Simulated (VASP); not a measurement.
## RuRh: relaxation of cell and atoms with r2SCAN

Crystal: RuRh.

```
Rh Ru
1.0
     2.70942    0.00000    0.00000
    -1.35471    2.34642    0.00000
     0.00000    0.00000    4.29837
Rh Ru
1 1
Direct
  0.66667 0.33333 0.00000
  0.00000 0.00000 0.50000
```

The cell comes from a database or a generator and needn't be the stable form of this composition.

| Item | Value |
| --- | --- |
| Program | VASP 6.6.1 |
| Task | relaxation of cell and atoms |
| Functional | r2SCAN |
| Potentials or basis | VASP PAW PBE potentials, release 64 (Rh_pv, Ru_pv) |
| Cutoff | 600 eV |
| k mesh | 10 × 10 × 6 |
| Occupations | fermi-dirac, width 0.05 eV |
| Spin | no spin polarisation |
| Ladder | gaps |
| Further INCAR settings | ALGO = Normal; EDIFF = 1e-06; IBRION = 2; EDIFFG = -0.02; NSW = 60; ISIF = 3 |

- Relaxed volume: 13.66 Å³/atom
- Relaxed cell: a = 2.712 Å, b = 2.712 Å, c = 4.290 Å, α = 90.00°, β = 90.00°, γ = 120.00°
- Space group after relaxing (to 0.05 Å): P-6m2 (No. 187)
- Energy gained by relaxing: 0.1 meV/atom
- Ionic steps: 3
- Pressure after relaxing: 0.0 GPa
- Band gap on the k mesh: none (metal or under the smearing width)

Step by step:
```tsv
step	energy change (eV)	largest force (eV/Å)	pressure (GPa)	volume (Å³)
1	0.0000	0.0000	0.01	27.33
2	-0.0001	0.0000	0.00	27.33
3	-0.0002	0.0000	0.01	27.33
```

Final structure:
```xyz
2
Lattice="2.7121 0.0000 0.0000 -1.3560 2.3487 0.0000 0.0000 0.0000 4.2904" Properties=species:S:1:pos:R:3 pbc="T T T"
Rh    1.3560    0.7829    0.0000
Ru   -1.3560    2.3487    2.1452
```

Levels at points of the mesh, in eV from the Fermi level:
| k point | band 11 | band 12 | band 13 | band 14 | band 15 | band 16 | band 17 | band 18 |
| --- | --- | --- | --- | --- | --- | --- | --- | --- |
| (0.00, 0.00, 0.00) | -2.95 | -2.24 | -2.24 | -2.07 | -2.07 | 0.64 | 0.64 | 1.07 |
| (0.50, 0.00, 0.00) | -2.59 | -2.32 | -1.97 | 0.29 | 1.24 | 1.66 | 3.47 | 5.81 |
| (0.00, 0.00, 0.50) | -3.42 | -3.08 | -3.08 | -2.95 | -0.42 | -0.42 | 0.31 | 0.31 |
| (0.50, 0.00, 0.50) | -2.07 | -1.18 | -0.35 | 0.21 | 0.39 | 1.67 | 2.87 | 3.18 |

It took 2.5 min on 1 thread of Intel(R) Xeon(R) 6975P-C (Granite Rapids) (shared host), peak memory 0.19 GiB.

Caveat: the PAW data sets were made with another functional, which shifts forces and pressure a little.
